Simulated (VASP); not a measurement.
# Ti3Cd (P4/mmm) in VASP: further runs

Ti3Cd is run at these levels: r2SCAN; tasks: single point.

All numbers are computed with VASP 6.6.1; they aren't measurements. Logs are shortened: lines on timing, memory, paths and dates and some standing lists are left out, and cuts for length are marked.

## (1) The cell of the first run

Symmetry: P4/mmm, No. 123, tetragonal system. Conventional cell: a = 4.165 Å, b = 4.165 Å, c = 4.151 Å, α = 90.00°, β = 90.00°, γ = 90.00°. Within 3.9 Å of Ti (site symmetry mmm) lie 8 Ti at 2.94 Å and 4 Cd at 2.94 Å. Within 3.9 Å of Ti (site symmetry 4/mmm) lie 8 Ti at 2.94 Å and 4 Cd at 2.94 Å. Cd (site symmetry 4/mmm) has 12 Ti at 2.94 Å within 3.9 Å.

## (2) Single point, r2SCAN

POSCAR reads:

```
Ti3Cd
1.0
    4.1648456967      0.0000000000      0.0000000000
    0.0000000000      4.1648456967      0.0000000000
    0.0000000000      0.0000000000      4.1510090000
Ti Cd
3 1
Direct
    0.0000000000      0.5000000000      0.5000000000
    0.5000000000      0.0000000000      0.5000000000
    0.5000000000      0.5000000000      0.0000000000
    0.0000000000      0.0000000000      0.0000000000
```

INCAR.step1 reads:

```
SYSTEM = Ti3Cd
PREC = Accurate
ENCUT = 520
ISMEAR = 1
SIGMA = 0.1
LREAL = .FALSE.
LASPH = .TRUE.
NELM = 60
NBANDS = 32
GGA = PE
ALGO = Normal
EDIFF = 1E-4
LWAVE = .TRUE.
LCHARG = .FALSE.
```

INCAR.step2 reads:

```
SYSTEM = Ti3Cd
PREC = Accurate
ENCUT = 520
EDIFF = 1E-7
ISMEAR = 1
SIGMA = 0.1
LREAL = .FALSE.
LASPH = .TRUE.
NELM = 60
ALGO = Normal
ISIF = 2
LWAVE = .FALSE.
LCHARG = .TRUE.
METAGGA = R2SCAN
LMIXTAU = .TRUE.
LELF = .TRUE.
LVHAR = .TRUE.
NBANDS = 32
ISTART = 1
```

KPOINTS reads:

```
regular mesh
0
G
  8 8 8
  0 0 0
```

Potentials or basis: VASP PAW PBE potentials, release 64 (Ti_sv, Cd).

The run is started by

```console
cat potpaw_PBE.64/Ti_sv/POTCAR potpaw_PBE.64/Cd/POTCAR > POTCAR
cp INCAR.step1 INCAR
mpirun -np 1 vasp_std > vasp.out
cp INCAR.step2 INCAR
mpirun -np 1 vasp_std > vasp.out
```

OUTCAR:

```text
SYSTEM = Ti3Cd
   PREC = Accurate
   ENCUT = 520
   EDIFF = 1E-7
   ISMEAR = 1
   LREAL = .FALSE.
   LASPH = .TRUE.
   NELM = 60
   ISIF = 2
   METAGGA = R2SCAN
   ISTART = 1

 ion  position               nearest neighbor table
   1  0.000  0.500  0.500-   4 2.94   4 2.94   4 2.94   4 2.94
   2  0.500  0.000  0.500-   4 2.94   4 2.94   4 2.94   4 2.94
   3  0.500  0.500  0.000-   4 2.94   4 2.94   4 2.94   4 2.94
   4  0.000  0.000  0.000-   1 2.94   2 2.94   1 2.94   2 2.94   1 2.94   1 2.94   2 2.94   2 2.94
                             3 2.94   3 2.94   3 2.94   3 2.94

  LATTYP: Found a simple tetragonal cell.
 ALAT       =     4.1648456967
 C/A-ratio  =     0.9966777409

  Lattice vectors:

 A1 = (   4.1648456967,   0.0000000000,   0.0000000000)
 A2 = (   0.0000000000,   4.1648456967,   0.0000000000)
 A3 = (   0.0000000000,   0.0000000000,   4.1510090000)

Analysis of symmetry for initial positions (statically):
=====================================================================
 Subroutine PRICEL returns:
 Original cell was already a primitive cell.

 Routine SETGRP: Setting up the symmetry group for a
 simple tetragonal supercell.

 Subroutine GETGRP returns: Found 16 space group operations
 (whereof 16 operations were pure point group operations)
 out of a pool of 16 trial point group operations.

The static configuration has the point symmetry D_4h.

Analysis of symmetry for dynamics (positions and initial velocities):
=====================================================================
 Subroutine PRICEL returns:
 Original cell was already a primitive cell.

 Routine SETGRP: Setting up the symmetry group for a
 simple tetragonal supercell.

 Subroutine GETGRP returns: Found 16 space group operations
 (whereof 16 operations were pure point group operations)
 out of a pool of 16 trial point group operations.

The dynamic configuration has the point symmetry D_4h.

 Subroutine INISYM returns: Found 16 space group operations
 (whereof 16 operations are pure point group operations),
 and found     1 'primitive' translations

----------------------------------------------------------------------------------------

                                     Primitive cell

[... 90 lines left out ...]
   LSORBIT =      F    spin-orbit coupling
   LASPH  =      T    aspherical Exc in radial PAW
   ENCUT  =  520.0 eV  38.22 Ry    6.18 a.u.   7.74  7.74  7.72*2*pi/ulx,y,z
   NELM   =     60;   NELMIN=  2; NELMDL=  0     # of ELM steps
   EDIFF  = 0.1E-06   stopping-criterion for ELM
   LREAL  =      F    real-space projection
   EDIFFG = 0.1E-05   stopping-criterion for IOM
   NSW    =      0    number of steps for IOM
   IBRION =     -1    ionic relax: 0-MD 1-quasi-New 2-CG
   NFREE  =      0    steps in history (QN), initial steepest desc. (CG)
   ISIF   =      2    stress and relaxation
   ISYM   =      2    0-nonsym 1-usesym 2-fastsym
   POTIM  = 0.5000    time-step for ionic-motion
   TEBEG  =    0.0;   TEEND  =   0.0 temperature during run
   PSTRESS=    0.0 pullay stress
   NELECT =      48.0000    total number of electrons
   NUPDOWN=      -1.0000    fix difference up-down
   EMIN   =  10.00;   EMAX   =-10.00  energy-range for DOS
   EFERMI =   0.00;   METHOD = LEGACY
   ISMEAR =     1;   SIGMA  =   0.10  broadening in eV -4-tet -1-fermi 0-gaus
   EFERMI_NEDOS =   21; number of points for ismear=-14 and -15
   IALGO  =     38    algorithm
   IMIX   =      4    mixing-type and parameters
     AMIX     =   0.40;   BMIX     =  1.00
     AMIX_MAG =   1.60;   BMIX_MAG =  1.00
  volume/ion in A,a.u.               =      18.00       121.48
  Fermi-wavevector in a.u.,A,eV,Ry     =   1.430116  2.702528 27.827086  2.045233
  Thomas-Fermi vector in A             =   2.549997
   LORBIT       =      0    0 simple, 1 ext, 2 COOP (PROOUT), +10 PAW based schemes
   METAGGA = R2SCAN    functional components
   LHFCALC =     F    Hartree Fock is set to
   AEXX    =    0.0000 exact exchange contribution
   IVDW    =     0    specifies the selected vdW correction
   LEPSILON=     F    determine dielectric tensor
   LRPA    =     F    only Hartree local field effects (RPA)
 non-spin polarized calculation
 Methfessel and Paxton  Order N= 1 SIGMA  =   0.10
  energy-cutoff  :      520.00
  volume of cell :       72.00
 maximum number of plane-waves:      1960
 NGX is ok and might be reduce to    32
   NGX = 15   NGY = 15   NGZ = 15

 number of electron      47.9999997 magnetization

 Free energy of the ion-electron system (eV)
  ---------------------------------------------------
  ext. energy  EPLUGINS =         0.00000000
  ---------------------------------------------------
  free energy    TOTEN  =       -58.80893495 eV

  energy without entropy =      -58.81116865  energy(sigma->0) =      -58.80967952

 E-fermi :   6.7350     XC(G=0): -12.4455

 val. band max:        6.6958904176   @ k =   0.5000   0.1250   0.2500
 cond. band min:       6.7359779338   @ k =   0.5000   0.0000   0.5000
 fundamental gap:      0.0400875162
 Fermi energy:         6.7349764948

 k-point     1 :       0.0000    0.0000    0.0000
  band No.  band energies     occupation
      1     -52.3811      2.00000
      2     -52.2726      2.00000
      3     -52.2688      2.00000
      4     -27.7407      2.00000
      5     -27.7407      2.00000
      6     -27.7397      2.00000
[... 829 lines left out ...]
     31       8.9389      0.00000
     32       9.2071      0.00000

 [... further k-points ...]

------------------------ aborting loop because EDIFF is reached ----------------------------------------

  FORCE on cell =-STRESS in cart. coord.  units (eV):
  Direction    XX          YY          ZZ          XY          YZ          ZX
  --------------------------------------------------------------------------------------
  -------------------------------------------------------------------------------------
  Total       -0.7074429     -0.7074429     -0.5802943      0.0000000      0.0000000      0.0000000
  in kB      -15.7416582    -15.7416582    -12.9124117      0.0000000      0.0000000      0.0000000
  external PRESSURE =     -14.7985760 kB  Pullay stress =       0.0000000 kB

 VOLUME and BASIS-vectors are now :
 -----------------------------------------------------------------------------
  energy-cutoff  :      520.00
  volume of cell :       72.00
      direct lattice vectors                 reciprocal lattice vectors
     4.164845697  0.000000000  0.000000000     0.240104934  0.000000000  0.000000000
     0.000000000  4.164845697  0.000000000     0.000000000  0.240104934  0.000000000
     0.000000000  0.000000000  4.151009000     0.000000000  0.000000000  0.240905284

 POSITION                                       TOTAL-FORCE (eV/Angst)
 -----------------------------------------------------------------------------------
      0.00000      2.08242      2.07550         0.000000      0.000000      0.000000
      2.08242      0.00000      2.07550         0.000000      0.000000      0.000000
      2.08242      2.08242      0.00000         0.000000      0.000000      0.000000
      0.00000      0.00000      0.00000         0.000000      0.000000      0.000000
 -----------------------------------------------------------------------------------
    total drift:                                0.000000     -0.000000     -0.000000

  FREE ENERGIE OF THE ION-ELECTRON SYSTEM (eV)
  ---------------------------------------------------
  free  energy   TOTEN  =       -58.8089349548 eV

  energy  without entropy=      -58.8111686509  energy(sigma->0) =      -58.80967952
```

OUTCAR.step1:

```text
SYSTEM = Ti3Cd
   PREC = Accurate
   ENCUT = 520
   ISMEAR = 1
   LREAL = .FALSE.
   LASPH = .TRUE.
[... 1071 lines left out ...]
      2.08242      0.00000      2.07550         0.000000      0.000000      0.000000
      2.08242      2.08242      0.00000         0.000000      0.000000      0.000000
      0.00000      0.00000      0.00000         0.000000      0.000000      0.000000
 -----------------------------------------------------------------------------------
    total drift:                                0.000000     -0.000000     -0.000000

  FREE ENERGIE OF THE ION-ELECTRON SYSTEM (eV)
  ---------------------------------------------------
  free  energy   TOTEN  =       -24.0883451127 eV

  energy  without entropy=      -24.0866545538  energy(sigma->0) =      -24.08778159
```

Wall time 4.2 min (1 thread of Intel Xeon 6975P-C (Granite Rapids), shared host); peak memory 0.28 GiB.

What came out:

| Item | Value |
| --- | --- |
| Free energy | -58.8089 eV |
| Pressure | -1.5 GPa |
| Band gap on the k mesh | zero (bands 24 and 25 overlap by 0.53 eV) |

Caveat: the PAW data sets were made with another functional, which shifts forces and pressure a little.

## (3) Single point, r2SCAN

This run uses another cell than the first one, of 18.12 Å³/atom.

Edit POSCAR of step 2 so:

```diff
@@ -2,4 +2,4 @@
 1.0
-    4.1648456967      0.0000000000      0.0000000000
-    0.0000000000      4.1648456967      0.0000000000
+    4.1786823933      0.0000000000      0.0000000000
+    0.0000000000      4.1786823933      0.0000000000
     0.0000000000      0.0000000000      4.1510090000
```

INCAR.step1 reads:

```
SYSTEM = Ti3Cd
ALGO = Normal
EDIFF = 1E-4
ENCUT = 520
GGA = PE
ISMEAR = 1
LASPH = .TRUE.
LCHARG = .FALSE.
LREAL = .FALSE.
LWAVE = .TRUE.
NBANDS = 32
NELM = 100
PREC = Accurate
SIGMA = 0.1
```

INCAR.step2 reads:

```
SYSTEM = Ti3Cd
ALGO = Normal
EDIFF = 1E-6
ENCUT = 520
ISIF = 2
ISMEAR = 1
ISTART = 1
LASPH = .TRUE.
LCHARG = .FALSE.
LMIXTAU = .TRUE.
LREAL = .FALSE.
LWAVE = .FALSE.
METAGGA = R2SCAN
NBANDS = 32
NELM = 100
PREC = Accurate
SIGMA = 0.1
```

KPOINTS reads:

```
k-points
0
G
  8 8 8
  0 0 0
```

Potentials or basis: VASP PAW PBE potentials, release 64 (Ti_sv, Cd).

The run is started by

```console
cat potpaw_PBE.64/Ti_sv/POTCAR potpaw_PBE.64/Cd/POTCAR > POTCAR
cp INCAR.step1 INCAR
mpirun -np 1 vasp_std > vasp.out
cp INCAR.step2 INCAR
mpirun -np 1 vasp_std > vasp.out
```

Run time: 5 min. Hardware: 1 thread of Intel Xeon 6975P-C (Granite Rapids), shared host; peak memory 0.29 GiB.

Results (log left out):

```yaml
Free_energy: -58.8032 eV
Pressure: -2.1 GPa
Band_gap_on_the_k_mesh: zero (bands 24 and 25 overlap by 0.53 eV)
```

Stress tensor (GPa, compression positive):
```
-2.32  0.00  0.00
 0.00 -2.32  0.00
 0.00  0.00 -1.76
```

Levels at points of the mesh, in eV from the Fermi level:
```tsv
k point	band 20	band 21	band 22	band 23	band 24	band 25	band 26	band 27	band 28	band 29
(0.00, 0.00, 0.00)	-0.71	-0.71	-0.71	-0.71	-0.68	1.64	1.64	1.76	2.07	2.07
(0.50, 0.00, 0.00)	-1.60	-0.88	-0.83	-0.53	0.42	0.65	0.68	1.16	1.64	1.83
(0.50, 0.50, 0.00)	-2.95	-1.49	-0.91	-0.31	0.01	0.01	0.92	0.92	1.75	1.85
(0.00, 0.00, 0.50)	-1.59	-0.87	-0.87	-0.52	0.42	0.65	0.65	1.21	1.63	1.88
(0.50, 0.00, 0.50)	-2.93	-1.47	-0.95	-0.34	0.00	0.01	0.89	0.90	1.76	1.86
(0.50, 0.50, 0.50)	-1.46	-1.44	-0.70	-0.69	-0.69	0.48	0.81	0.85	0.85	2.21
```

Caveat: the PAW data sets were made with another functional, which shifts forces and pressure a little.

## (4) Single point, r2SCAN

This run uses another cell than the first one, of 18.24 Å³/atom.

Edit POSCAR of step 3 so:

```diff
@@ -2,4 +2,4 @@
 1.0
-    4.1786823933      0.0000000000      0.0000000000
-    0.0000000000      4.1786823933      0.0000000000
+    4.1925190900      0.0000000000      0.0000000000
+    0.0000000000      4.1925190900      0.0000000000
     0.0000000000      0.0000000000      4.1510090000
```

INCAR.step1 reads:

```
PREC = Accurate
ENCUT = 520
ISMEAR = 1
SIGMA = 0.1
LREAL = False
LASPH = True
NELM = 100
NBANDS = 32
GGA = PE
ALGO = Normal
EDIFF = 1E-4
LWAVE = True
LCHARG = False
```

INCAR.step2 reads:

```
PREC = Accurate
ENCUT = 520
EDIFF = 1E-7
ISMEAR = 1
SIGMA = 0.1
LREAL = False
LASPH = True
NELM = 100
ALGO = Normal
ISIF = 2
LWAVE = False
LCHARG = False
METAGGA = R2SCAN
LMIXTAU = True
NBANDS = 32
ISTART = 1
```

KPOINTS reads:

```
regular mesh
0
Gamma
  8 8 8
```

Potentials or basis: VASP PAW PBE potentials, release 64 (Ti_sv, Cd).

The run is started by

```console
cat potpaw_PBE.64/Ti_sv/POTCAR potpaw_PBE.64/Cd/POTCAR > POTCAR
cp INCAR.step1 INCAR
mpirun -np 1 vasp_std > vasp.out
cp INCAR.step2 INCAR
mpirun -np 1 vasp_std > vasp.out
```

OUTCAR:

```text
PREC = Accurate
   ENCUT = 520
   EDIFF = 1E-7
   ISMEAR = 1
   LREAL = False
   LASPH = True
   NELM = 100
   ISIF = 2
   METAGGA = R2SCAN
   ISTART = 1

 ion  position               nearest neighbor table
   1  0.000  0.500  0.500-   4 2.95   4 2.95   4 2.95   4 2.95
   2  0.500  0.000  0.500-   4 2.95   4 2.95   4 2.95   4 2.95
   3  0.500  0.500  0.000-   4 2.96   4 2.96   4 2.96   4 2.96
   4  0.000  0.000  0.000-   1 2.95   2 2.95   1 2.95   2 2.95   1 2.95   1 2.95   2 2.95   2 2.95
[... 1044 lines left out ...]
  --------------------------------------------------------------------------------------
  -------------------------------------------------------------------------------------
  Total       -1.4149121     -1.4149121     -1.0397107      0.0000000      0.0000000      0.0000000
  in kB      -31.0696432    -31.0696432    -22.8307059      0.0000000      0.0000000      0.0000000
  external PRESSURE =     -28.3233308 kB  Pullay stress =       0.0000000 kB

 VOLUME and BASIS-vectors are now :
 -----------------------------------------------------------------------------
  energy-cutoff  :      520.00
  volume of cell :       72.96
      direct lattice vectors                 reciprocal lattice vectors
     4.192519090  0.000000000  0.000000000     0.238520083  0.000000000  0.000000000
     0.000000000  4.192519090  0.000000000     0.000000000  0.238520083  0.000000000
     0.000000000  0.000000000  4.151009000     0.000000000  0.000000000  0.240905284

 POSITION                                       TOTAL-FORCE (eV/Angst)
 -----------------------------------------------------------------------------------
      0.00000      2.09626      2.07550         0.000000      0.000000      0.000000
      2.09626      0.00000      2.07550         0.000000      0.000000      0.000000
      2.09626      2.09626      0.00000         0.000000      0.000000      0.000000
      0.00000      0.00000      0.00000         0.000000      0.000000      0.000000
 -----------------------------------------------------------------------------------
    total drift:                                0.000000     -0.000000     -0.000000

  FREE ENERGIE OF THE ION-ELECTRON SYSTEM (eV)
  ---------------------------------------------------
  free  energy   TOTEN  =       -58.7952297960 eV

  energy  without entropy=      -58.7974380513  energy(sigma->0) =      -58.79596588
```

Wall time 3.9 min (1 thread of Intel Xeon 6975P-C (Granite Rapids), shared host); peak memory 0.29 GiB.

Results:

```yaml
Free_energy: -58.7952 eV
Pressure: -2.8 GPa
Band_gap_on_the_k_mesh: zero (bands 24 and 25 overlap by 0.53 eV)
```

Levels at points of the mesh, in eV from the Fermi level:
```tsv
k point	band 21	band 22	band 23	band 24	band 25	band 26	band 27	band 28
(0.00, 0.00, 0.00)	-0.70	-0.70	-0.70	-0.67	1.60	1.60	1.78	2.05
(0.50, 0.00, 0.00)	-0.88	-0.81	-0.52	0.42	0.64	0.68	1.14	1.63
(0.50, 0.50, 0.00)	-1.50	-0.88	-0.30	0.01	0.01	0.91	0.91	1.73
(0.00, 0.00, 0.50)	-0.87	-0.87	-0.51	0.41	0.64	0.64	1.23	1.62
(0.50, 0.00, 0.50)	-1.47	-0.94	-0.35	0.01	0.01	0.88	0.90	1.75
(0.50, 0.50, 0.50)	-1.43	-0.71	-0.69	-0.69	0.46	0.79	0.85	0.85
```

Caveat: the PAW data sets were made with another functional, which shifts forces and pressure a little.

## (5) Summary

| cell | gap on the mesh (eV) | pressure (GPa) |
| --- | --- | --- |
| a = 4.165, b = 4.165, c = 4.151 Å, 4 atoms | none | -1.5 |
| a = 4.179, b = 4.179, c = 4.151 Å, 4 atoms | none | -2.1 |
| a = 4.193, b = 4.193, c = 4.151 Å, 4 atoms | none | -2.8 |

Alike in all rows: task single point; level r2SCAN; potentials or basis VASP PAW PBE potentials, release 64 (Ti_sv, Cd); no spin polarisation; k mesh 8 × 8 × 8; cutoff (eV) 520; smearing methfessel-paxton 0.1 eV.

Caveats: the PAW data sets were made with another functional, which shifts forces and pressure a little.

Total energies depend on the potentials used, so only differences within one code and one set of settings carry meaning.

The gap in the log of VASP goes by the Fermi energy; the results here count the filled bands.